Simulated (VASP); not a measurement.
A run of VASP 6.6.1:

File INCAR:

```
ALGO = Normal ; EDIFF = 1E-6
ENCUT = 520 ; GGA_COMPAT = False
ISIF = 2 ; ISMEAR = -1
LASPH = True ; LCHARG = False
LMAXMIX = 6 ; LMIXTAU = True
LNONCOLLINEAR = True ; LORBIT = 11
LORBMOM = True ; LREAL = False
LSORBIT = True ; LWAVE = False
MAGMOM = 7 0 0 0 0 0 0 0 0 0 0 0 0 0 0 ; METAGGA = SCAN
NELM = 150 ; PREC = Accurate
SIGMA = 0.05
```

Contents of KPOINTS:

```
k-points
0
Gamma
  5 5 5
```

The input POSCAR:

```
GdAlO3
1.0
    3.7353280000      0.0000000000      0.0000000000
    0.0000000000      3.7353280000      0.0000000000
    0.0000000000      0.0000000000      3.7353280000
Gd Al O
1 1 3
Direct
    0.0000000000      0.0000000000      0.0000000000
    0.5000000000      0.5000000000      0.5000000000
    0.5000000000      0.5000000000      0.0000000000
    0.5000000000      0.0000000000      0.5000000000
    0.0000000000      0.5000000000      0.5000000000
```

KPOINTS_OPT

```
path GXMGRX,MR
10
line-mode
reciprocal
 0.0000000000  0.0000000000  0.0000000000  G
 0.0000000000  0.5000000000  0.0000000000  X

 0.0000000000  0.5000000000  0.0000000000  X
 0.5000000000  0.5000000000  0.0000000000  M

 0.5000000000  0.5000000000  0.0000000000  M
 0.0000000000  0.0000000000  0.0000000000  G

 0.0000000000  0.0000000000  0.0000000000  G
 0.5000000000  0.5000000000  0.5000000000  R

 0.5000000000  0.5000000000  0.5000000000  R
 0.0000000000  0.5000000000  0.0000000000  X

 0.5000000000  0.5000000000  0.0000000000  M
 0.5000000000  0.5000000000  0.5000000000  R
```

Potentials or basis: VASP PAW PBE potentials, release 64 (Gd, Al, O).

Launch:

```sh
$ cat potpaw_PBE.64/Gd/POTCAR potpaw_PBE.64/Al/POTCAR potpaw_PBE.64/O/POTCAR > POTCAR
$ mpirun -np 1 vasp_ncl > vasp.out
```

Hardware: 1 thread of Intel(R) Xeon(R) Platinum 8488C (Sapphire Rapids), with other jobs on the host.

Estimate the wall time of this run.

Run time: 35 min on 1 thread of Intel(R) Xeon(R) Platinum 8488C (Sapphire Rapids) (shared host), peak memory 0.44 GiB. 
